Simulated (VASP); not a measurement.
# SrMg (P-6m2) in VASP: a series of runs

Runs on SrMg. Level: PBEsol. Tasks: single point.

Everything below comes from runs of VASP 6.6.1. Logs are shortened: lines on timing, memory, paths and dates and some standing lists are left out, and cuts for length are marked.

**1. The cell of the first run**

Symmetry: P-6m2, No. 187, hexagonal system. The conventional cell has a = 4.215 Å, b = 4.215 Å, c = 15.672 Å, α = 90.00°, β = 90.00°, γ = 120.00°. Sr (site symmetry 3m) has 4 Mg at 3.56 to 4.34 Å and 9 Sr at 4.21 to 4.26 Å within 4.7 Å. Within 5.5 Å of Sr (site symmetry -6m2) lie 12 Sr at 4.21 to 4.26 Å. Mg (site symmetry -6m2) has 6 Mg at 3.00 Å within 3.9 Å. Within 3.9 Å of Mg (site symmetry 3m) lie 4 Mg at 3.00 to 3.50 Å and 3 Sr at 3.56 Å.

**2. Single point, PBEsol**

File INCAR:

```
SYSTEM = SrMg
ALGO = Normal
EDIFF = 1E-6
ENCUT = 520
GGA = PS
ISIF = 2
ISMEAR = -1
LASPH = .True.
LCHARG = .False.
LREAL = .False.
LWAVE = .False.
NBANDS = 27
NELM = 100
PREC = Accurate
SIGMA = 0.15
```

File KPOINTS:

```
k-points
0
Gamma
  6 6 2
  0 0 0
```

File POSCAR:

```
SrMg
1.0
    4.2147880483      0.0000000000      0.0000000000
   -2.1073935287      3.6501135030      0.0000000000
    0.0000000000      0.0000000000     15.6719774403
Sr Mg
3 3
Direct
    0.6666666667      0.3333333333      0.7230690000
    0.0000000000      0.0000000000      0.5000000000
    0.6666666667      0.3333333333      0.2769310000
    0.6666666667      0.3333333333      0.0000000000
    0.0000000000      0.0000000000      0.8884420000
    0.0000000000      0.0000000000      0.1115580000
```

Potentials or basis: VASP PAW PBE potentials, release 64 (Sr_sv, Mg).

On the command line:

```bash
$ cat potpaw_PBE.64/Sr_sv/POTCAR potpaw_PBE.64/Mg/POTCAR > POTCAR
$ mpirun -np 1 vasp_std > vasp.out
```

OUTCAR:

```text
SYSTEM = SrMg
   EDIFF = 1E-6
   ENCUT = 520
   GGA = PS
   ISIF = 2
   ISMEAR = -1
   LASPH = .True.
   LREAL = .False.
   NELM = 100
   PREC = Accurate

 ion  position               nearest neighbor table
   1  0.667  0.333  0.723-   5 3.56   5 3.56   5 3.56   2 4.26   2 4.26   2 4.26   4 4.34
   2  0.000  0.000  0.500-   1 4.26   3 4.26   1 4.26   3 4.26   1 4.26   3 4.26
   3  0.667  0.333  0.277-   6 3.56   6 3.56   6 3.56   2 4.26   2 4.26   2 4.26   4 4.34
   4  0.667  0.333  0.000-   5 3.00   6 3.00   5 3.00   6 3.00   5 3.00   6 3.00   1 4.34   3 4.34

   5  0.000  0.000  0.888-   4 3.00   4 3.00   4 3.00   6 3.50   1 3.56   1 3.56   1 3.56
   6  0.000  0.000  0.112-   4 3.00   4 3.00   4 3.00   5 3.50   3 3.56   3 3.56   3 3.56

  LATTYP: Found a hexagonal cell.
 ALAT       =     4.2147880483
 C/A-ratio  =     3.7183310906

  Lattice vectors:

 A1 = (   4.2147880483,   0.0000000000,   0.0000000000)
 A2 = (  -2.1073935287,   3.6501135030,   0.0000000000)
 A3 = (   0.0000000000,   0.0000000000,  15.6719774403)

Analysis of symmetry for initial positions (statically):
=====================================================================
 Subroutine PRICEL returns:
 Original cell was already a primitive cell.

 Routine SETGRP: Setting up the symmetry group for a
 hexagonal supercell.

 Subroutine GETGRP returns: Found 12 space group operations
 (whereof 12 operations were pure point group operations)
 out of a pool of 24 trial point group operations.

The static configuration has the point symmetry D_3h.

Analysis of symmetry for dynamics (positions and initial velocities):
=====================================================================
 Subroutine PRICEL returns:
 Original cell was already a primitive cell.

 Routine SETGRP: Setting up the symmetry group for a
 hexagonal supercell.

 Subroutine GETGRP returns: Found 12 space group operations
 (whereof 12 operations were pure point group operations)
 out of a pool of 24 trial point group operations.

The dynamic configuration has the point symmetry D_3h.

 Subroutine INISYM returns: Found 12 space group operations
 (whereof 12 operations are pure point group operations),
 and found     1 'primitive' translations

----------------------------------------------------------------------------------------

                                     Primitive cell

  volume of cell :     241.1048

  direct lattice vectors                    reciprocal lattice vectors
     4.214788048  0.000000000  0.000000000     0.237259855  0.136982009  0.000000000
    -2.107393529  3.650113503  0.000000000     0.000000000  0.273964083  0.000000000
     0.000000000  0.000000000 15.671977440     0.000000000  0.000000000  0.063808157

  length of vectors
     4.214788048  4.214787785 15.671977440     0.273964066  0.273964083  0.063808157

  position of ions in fractional coordinates (direct lattice)
     0.666666667  0.333333333  0.723069000
     0.000000000  0.000000000  0.500000000
     0.666666667  0.333333333  0.276931000
     0.666666667  0.333333333  0.000000000
     0.000000000  0.000000000  0.888442000
     0.000000000  0.000000000  0.111558000

  ion indices of the primitive-cell ions
   primitive index   ion index
                 1           1
                 2           2
                 3           3
                 4           4
                 5           5
                 6           6

----------------------------------------------------------------------------------------

 KPOINTS: k-points

Automatic generation of k-mesh.
 Grid dimensions read from file:
 generate k-points for:    6    6    2

 Generating k-lattice:

  Cartesian coordinates                     Fractional coordinates (reciprocal lattice)
     0.039543309  0.022830335  0.000000000     0.166666667  0.000000000  0.000000000
     0.000000000  0.045660681  0.000000000     0.000000000  0.166666667  0.000000000
     0.000000000  0.000000000  0.031904079     0.000000000  0.000000000  0.500000000

  Length of vectors
     0.045660678  0.045660681  0.031904079

  Shift w.r.t. Gamma in fractional coordinates (k-lattice)
     0.000000000  0.000000000  0.000000000

 Subroutine IBZKPT returns following result:
 ===========================================

 Found     14 irreducible k-points:

 Following reciprocal coordinates:
            Coordinates               Weight
  0.000000  0.000000  0.000000      1.000000
  0.166667 -0.000000  0.000000      6.000000
  0.333333 -0.000000  0.000000      6.000000
  0.500000 -0.000000  0.000000      3.000000
  0.166667  0.166667  0.000000      6.000000
  0.333333  0.166667  0.000000     12.000000
  0.333333  0.333333  0.000000      2.000000
  0.000000  0.000000  0.500000      1.000000
  0.166667 -0.000000  0.500000      6.000000
  0.333333 -0.000000  0.500000      6.000000
  0.500000 -0.000000  0.500000      3.000000
  0.166667  0.166667  0.500000      6.000000
  0.333333  0.166667  0.500000     12.000000
  0.333333  0.333333  0.500000      2.000000
   k-points           NKPTS =     14   k-points in BZ     NKDIM =     14   number of bands    NBANDS=     27
   number of dos      NEDOS =    301   number of ions     NIONS =      6
   total plane-waves  NPLWV = 122880
   dimension x,y,z NGX =    32 NGY =   32 NGZ =  120
   dimension x,y,z NGXF=    64 NGYF=   64 NGZF=  240
   ions per type =               3   3
   NGX,Y,Z   is equivalent  to a cutoff of  12.62, 12.62, 12.73 a.u.
   NGXF,Y,Z  is equivalent  to a cutoff of  25.24, 25.24, 25.46 a.u.
 SYSTEM =  SrMg
   PREC   = accura    normal or accurate (medium, high low for compatibility)
   ISTART =      0    job   : 0-new  1-cont  2-samecut
   ICHARG =      2    charge: 1-file 2-atom 10-const
   ISPIN  =      1    spin polarized calculation?
   LNONCOLLINEAR =      F non collinear calculations
   LSORBIT =      F    spin-orbit coupling
   LASPH  =      T    aspherical Exc in radial PAW
   ENCUT  =  520.0 eV  38.22 Ry    6.18 a.u.   7.84  7.84 29.14*2*pi/ulx,y,z
   NELM   =    100;   NELMIN=  2; NELMDL= -5     # of ELM steps
   EDIFF  = 0.1E-05   stopping-criterion for ELM
   LREAL  =      F    real-space projection
[... 7 lines left out ...]
   TEBEG  =    0.0;   TEEND  =   0.0 temperature during run
   PSTRESS=    0.0 pullay stress
   NELECT =      36.0000    total number of electrons
   NUPDOWN=      -1.0000    fix difference up-down
   EMIN   =  10.00;   EMAX   =-10.00  energy-range for DOS
   EFERMI =   0.00;   METHOD = LEGACY
   ISMEAR =    -1;   SIGMA  =   0.15  broadening in eV -4-tet -1-fermi 0-gaus
   EFERMI_NEDOS =   21; number of points for ismear=-14 and -15
   IALGO  =     38    algorithm
   IMIX   =      4    mixing-type and parameters
     AMIX     =   0.40;   BMIX     =  1.00
     AMIX_MAG =   1.60;   BMIX_MAG =  1.00
  volume/ion in A,a.u.               =      40.18       271.18
  Fermi-wavevector in a.u.,A,eV,Ry     =   0.868508  1.641242 10.262952  0.754306
  Thomas-Fermi vector in A             =   1.987196
   LORBIT       =      0    0 simple, 1 ext, 2 COOP (PROOUT), +10 PAW based schemes
   GGA     = PS    functional components
   LHFCALC =     F    Hartree Fock is set to
   AEXX    =    0.0000 exact exchange contribution
   IVDW    =     0    specifies the selected vdW correction
   LEPSILON=     F    determine dielectric tensor
   LRPA    =     F    only Hartree local field effects (RPA)
 non-spin polarized calculation
  energy-cutoff  :      520.00
  volume of cell :      241.10
 maximum number of plane-waves:      6534
 NGX is ok and might be reduce to    32
   NGX = 15   NGY = 15   NGZ = 59

 number of electron      36.0000000 magnetization

 Free energy of the ion-electron system (eV)
  ---------------------------------------------------
  ext. energy  EPLUGINS =         0.00000000
  ---------------------------------------------------
  free energy    TOTEN  =        -9.91300374 eV

  energy without entropy =       -9.44997427  energy(sigma->0) =       -9.68148901

 E-fermi :   1.5424     XC(G=0):  -7.6811

 val. band max:        1.5323105192   @ k =   0.3333   0.3333   0.5000
 cond. band min:       1.5441816760   @ k =   0.1667   0.1667   0.5000
 fundamental gap:      0.0118711568
 Fermi energy:         1.5423818978

 k-point     1 :       0.0000    0.0000    0.0000
  band No.  band energies     occupation
      1     -34.8902      2.00000
      2     -34.6418      2.00000
      3     -34.6417      2.00000
      4     -16.9176      2.00000
      5     -16.8112      2.00000
      6     -16.8112      2.00000
[... 19 lines left out ...]
     26       4.2406      0.00000
     27       4.5641      0.00000

 k-point     2 :       0.1667   -0.0000    0.0000
  band No.  band energies     occupation
      1     -34.8873      2.00000
      2     -34.6390      2.00000
      3     -34.6389      2.00000
      4     -16.9082      2.00000
      5     -16.8572      2.00000
      6     -16.8218      2.00000
[... 19 lines left out ...]
     26       4.1760      0.00000
     27       4.3465      0.00000

 k-point     3 :       0.3333   -0.0000    0.0000
  band No.  band energies     occupation
      1     -34.8817      2.00000
      2     -34.6333      2.00000
      3     -34.6332      2.00000
      4     -16.9452      2.00000
      5     -16.8911      2.00000
      6     -16.8427      2.00000
[... 19 lines left out ...]
     26       4.0874      0.00000
     27       4.1662      0.00000

 k-point     4 :       0.5000   -0.0000    0.0000
  band No.  band energies     occupation
      1     -34.8789      2.00000
      2     -34.6304      2.00000
      3     -34.6304      2.00000
      4     -16.9880      2.00000
      5     -16.8850      2.00000
      6     -16.8531      2.00000
[... 19 lines left out ...]
     26       3.8554      0.00000
     27       3.9693      0.00000
[... 216 lines left out ...]
      4     -16.9151      2.00000
      5     -16.8948      2.00000
      6     -16.8464      2.00000
[... 19 lines left out ...]
     26       4.0001      0.00000
     27       4.1542      0.00000

 k-point    13 :       0.3333    0.1667    0.5000
  band No.  band energies     occupation
      1     -34.8789      2.00000
      2     -34.6304      2.00000
      3     -34.6304      2.00000
      4     -16.9657      2.00000
      5     -16.8830      2.00000
      6     -16.8767      2.00000
[... 19 lines left out ...]
     26       3.4608      0.00001
     27       3.6659      0.00000

 k-point    14 :       0.3333    0.3333    0.5000
  band No.  band energies     occupation
      1     -34.8774      2.00000
      2     -34.6290      2.00000
      3     -34.6290      2.00000
      4     -16.9377      2.00000
      5     -16.9324      2.00000
      6     -16.8776      2.00000
[... 19 lines left out ...]
     26       2.8941      0.00024
     27       3.8942      0.00000

------------------------ aborting loop because EDIFF is reached ----------------------------------------

  FORCE on cell =-STRESS in cart. coord.  units (eV):
  Direction    XX          YY          ZZ          XY          YZ          ZX
  --------------------------------------------------------------------------------------
  -------------------------------------------------------------------------------------
  Total       -0.5047424     -0.5047424      0.7175746     -0.0000001      0.0000000      0.0000000
  in kB       -3.3540883     -3.3540882      4.7683894     -0.0000005      0.0000000      0.0000000
  external PRESSURE =      -0.6465957 kB  Pullay stress =       0.0000000 kB

 VOLUME and BASIS-vectors are now :
 -----------------------------------------------------------------------------
  energy-cutoff  :      520.00
  volume of cell :      241.10
      direct lattice vectors                 reciprocal lattice vectors
     4.214788048  0.000000000  0.000000000     0.237259855  0.136982009  0.000000000
    -2.107393529  3.650113503  0.000000000     0.000000000  0.273964083  0.000000000
     0.000000000  0.000000000 15.671977440     0.000000000  0.000000000  0.063808157

 POSITION                                       TOTAL-FORCE (eV/Angst)
 -----------------------------------------------------------------------------------
      2.10739      1.21670     11.33192        -0.000000      0.000000     -0.013431
      0.00000      0.00000      7.83599        -0.000000      0.000000     -0.000000
      2.10739      1.21670      4.34006        -0.000000      0.000000      0.013431
      2.10739      1.21670      0.00000         0.000000      0.000000     -0.000000
      0.00000      0.00000     13.92364         0.000000     -0.000000     -0.197569
      0.00000      0.00000      1.74833         0.000000     -0.000000      0.197569
 -----------------------------------------------------------------------------------
    total drift:                               -0.000000      0.000000      0.000000

  FREE ENERGIE OF THE ION-ELECTRON SYSTEM (eV)
  ---------------------------------------------------
  free  energy   TOTEN  =        -9.9130037400 eV

  energy  without entropy=       -9.4499742749  energy(sigma->0) =       -9.68148901
```

It took 1.9 min on 1 thread of Intel Xeon 8259CL, shared host; peak memory 0.37 GiB.

Results:

```yaml
Free_energy: -9.9130 eV
Pressure: -0.1 GPa
Largest_force: 0.198 eV/Å
Band_gap_on_the_k_mesh: zero (bands 18 and 19 overlap by 0.50 eV)
```

Forces on the atoms (eV/Å):
```
Sr   0.000  0.000 -0.013
Sr   0.000  0.000  0.000
Sr   0.000  0.000  0.013
Mg   0.000  0.000  0.000
Mg   0.000  0.000 -0.198
Mg   0.000  0.000  0.198
```

Levels at points of the mesh, in eV from the Fermi level:
| k point | band 15 | band 16 | band 17 | band 18 | band 19 | band 20 | band 21 | band 22 |
| --- | --- | --- | --- | --- | --- | --- | --- | --- |
| (0.00, 0.00, 0.00) | -3.35 | -1.92 | -1.72 | 0.32 | 0.73 | 1.99 | 2.38 | 2.38 |
| (0.50, 0.00, 0.00) | -1.58 | -0.96 | -0.86 | -0.49 | -0.02 | 0.16 | 0.47 | 0.51 |
| (0.00, 0.00, 0.50) | -2.89 | -2.73 | -1.04 | -0.22 | 1.28 | 1.63 | 2.39 | 2.39 |
| (0.50, 0.00, 0.50) | -1.59 | -1.03 | -0.66 | -0.62 | 0.04 | 0.14 | 0.44 | 0.48 |

Caveat: the PAW data sets were made with another functional, which shifts forces and pressure a little.

**3. Single point, PBEsol**

This run uses another cell than the first one, of 41.29 Å³/atom.

File INCAR:

```
SYSTEM = SrMg
  ALGO = Normal
  EDIFF = 1E-6
  ENCUT = 520
  GGA = PS
  ISIF = 2
  ISMEAR = -1
  LASPH = .True.
  LCHARG = .False.
  LREAL = .False.
  LWAVE = .False.
  NBANDS = 27
  NELM = 60
  PREC = Accurate
  SIGMA = 0.15
```

KPOINTS is that of step 2.

Changes to POSCAR since step 2:

```diff
@@ -2,5 +2,5 @@
 1.0
-    4.2147880483      0.0000000000      0.0000000000
-   -2.1073935287      3.6501135030      0.0000000000
-    0.0000000000      0.0000000000     15.6719774403
+    4.2529330000      0.0000000000      0.0000000000
+   -2.1264660000      3.6831480000      0.0000000000
+    0.0000000000      0.0000000000     15.8138130000
 Sr Mg
```

Potentials or basis: VASP PAW PBE potentials, release 64 (Sr_sv, Mg).

On the command line:

```bash
$ cat potpaw_PBE.64/Sr_sv/POTCAR potpaw_PBE.64/Mg/POTCAR > POTCAR
$ mpirun -np 1 vasp_std > vasp.out
```

It took 1.8 min on 1 thread of Intel Xeon 8259CL, shared host; peak memory 0.38 GiB.

It converged, with:

```yaml
Free_energy: -9.9013 eV
Pressure: -0.5 GPa
Largest_force: 0.174 eV/Å
Band_gap_on_the_k_mesh: zero (bands 18 and 19 overlap by 0.48 eV)
```

Forces in eV/Å, atoms in the order of the input:
```
Sr   0.000  0.000  0.012
Sr   0.000  0.000  0.000
Sr   0.000  0.000 -0.012
Mg   0.000  0.000  0.000
Mg   0.000  0.000 -0.174
Mg   0.000  0.000  0.174
```

Stress tensor (GPa, compression positive):
```
-0.72  0.00  0.00
 0.00 -0.72  0.00
 0.00  0.00 -0.05
```

Levels at points of the mesh, in eV from the Fermi level:
```csv
k point,band 14,band 15,band 16,band 17,band 18,band 19,band 20,band 21,band 22,band 23
"(0.00, 0.00, 0.00)",-3.84,-3.32,-1.91,-1.71,0.32,0.71,1.98,2.35,2.35,2.48
"(0.50, 0.00, 0.00)",-2.40,-1.57,-0.94,-0.86,-0.48,0.00,0.14,0.47,0.53,1.37
"(0.00, 0.00, 0.50)",-3.94,-2.86,-2.70,-1.02,-0.23,1.28,1.61,2.36,2.36,2.47
"(0.50, 0.00, 0.50)",-2.40,-1.58,-1.01,-0.66,-0.61,0.03,0.12,0.45,0.49,1.36
```

Caveat: the PAW data sets were made with another functional, which shifts forces and pressure a little.

**4. Single point, PBEsol**

This run uses another cell than the first one, of 42.39 Å³/atom.

File INCAR:

```
  PREC = Accurate
  ENCUT = 520
  EDIFF = 1E-7
  ISMEAR = -1
  SIGMA = 0.15
  LREAL = False
  LASPH = True
  NELM = 100
  ALGO = Normal
  ISIF = 2
  LWAVE = False
  LCHARG = False
  GGA = PS
  NBANDS = 27
```

File KPOINTS:

```
Automatic mesh
0
Gamma
  6 6 2
```

Changes to POSCAR since step 3:

```diff
@@ -2,5 +2,5 @@
 1.0
-    4.2529330000      0.0000000000      0.0000000000
-   -2.1264660000      3.6831480000      0.0000000000
-    0.0000000000      0.0000000000     15.8138130000
+    4.2904057062      0.0000000000      0.0000000000
+   -2.1452023487      3.7156003153      0.0000000000
+    0.0000000000      0.0000000000     15.9531489283
 Sr Mg
```

On the command line:

```bash
$ cat potpaw_PBE.64/Sr_sv/POTCAR potpaw_PBE.64/Mg/POTCAR > POTCAR
$ mpirun -np 1 vasp_std > vasp.out
```

It took 2.1 min on 1 thread of Intel Xeon 8259CL, shared host; peak memory 0.38 GiB.

Results (log left out):

* Free energy: -9.8728 eV
* Pressure: -0.9 GPa
* Largest force: 0.153 eV/Å
* Band gap on the k mesh: zero (bands 18 and 19 overlap by 0.47 eV)

Forces on the atoms (eV/Å):
```
Sr   0.000  0.000  0.034
Sr   0.000  0.000  0.000
Sr   0.000  0.000 -0.034
Mg   0.000  0.000  0.000
Mg   0.000  0.000 -0.153
Mg   0.000  0.000  0.153
```

Stress tensor (GPa, compression positive):
```
-1.06  0.00  0.00
 0.00 -1.06  0.00
 0.00  0.00 -0.52
```

Levels at points of the mesh, in eV from the Fermi level:
| k point | band 14 | band 15 | band 16 | band 17 | band 18 | band 19 | band 20 | band 21 | band 22 | band 23 |
| --- | --- | --- | --- | --- | --- | --- | --- | --- | --- | --- |
| (0.00, 0.00, 0.00) | -3.80 | -3.28 | -1.89 | -1.70 | 0.31 | 0.70 | 1.96 | 2.33 | 2.33 | 2.46 |
| (0.50, 0.00, 0.00) | -2.36 | -1.57 | -0.92 | -0.85 | -0.47 | 0.01 | 0.12 | 0.46 | 0.54 | 1.35 |
| (0.00, 0.00, 0.50) | -3.89 | -2.83 | -2.68 | -1.01 | -0.25 | 1.27 | 1.59 | 2.34 | 2.34 | 2.44 |
| (0.50, 0.00, 0.50) | -2.36 | -1.58 | -0.99 | -0.65 | -0.60 | 0.02 | 0.11 | 0.47 | 0.49 | 1.33 |

Caveat: the PAW data sets were made with another functional, which shifts forces and pressure a little.

(Part 1 of 2 ends here.)

The gap in the log of VASP goes by the Fermi energy; the results here count the filled bands.